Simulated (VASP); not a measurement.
**LuSb: single point with PBEsol**

Crystal: LuSb.

```
Lu Sb
1.0
     0.00000    2.99825    2.99825
     2.99825    0.00000    2.99825
     2.99825    2.99825    0.00000
Lu Sb
1 1
Direct
  0.00000 0.00000 0.00000
  0.50000 0.50000 0.50000
```

```yaml
Program: VASP 6.6.1
Task: single point
Functional: PBEsol
Potentials_or_basis: VASP PAW PBE potentials, release 64 (Lu, Sb)
Cutoff: 520 eV
k_mesh: 8 × 8 × 8
Occupations: fermi-dirac, width 0.1 eV
Spin: no spin polarisation
```

```
Pressure               : 0.2 GPa
Band gap on the k mesh : zero (bands 15 and 16 overlap by 1.56 eV)
```

Levels at points of the mesh, in eV from the Fermi level:
```
           k point  band 11  band 12  band 13  band 14  band 15  band 16  band 17  band 18  band 19  band 20
(0.00, 0.00, 0.00)    -5.14    -5.14     0.95     0.95     0.95     1.17     1.17     1.17     1.98     1.98
(0.50, 0.00, 0.00)    -5.14    -5.12    -5.04    -1.90    -1.90     3.21     3.32     3.32     3.45     6.10
(0.50, 0.50, 0.00)    -5.15    -5.15    -3.41    -0.87    -0.87    -0.61     1.78     2.97     4.15     4.15
```

Run time: 13 s on 1 thread of Intel(R) Xeon(R) 6975P-C (Granite Rapids), on a shared host, peak memory 0.19 GiB.

Caveat: the PAW data sets were made with another functional, which shifts forces and pressure a little; spin-orbit coupling is left out, which moves the levels of the heavy elements.
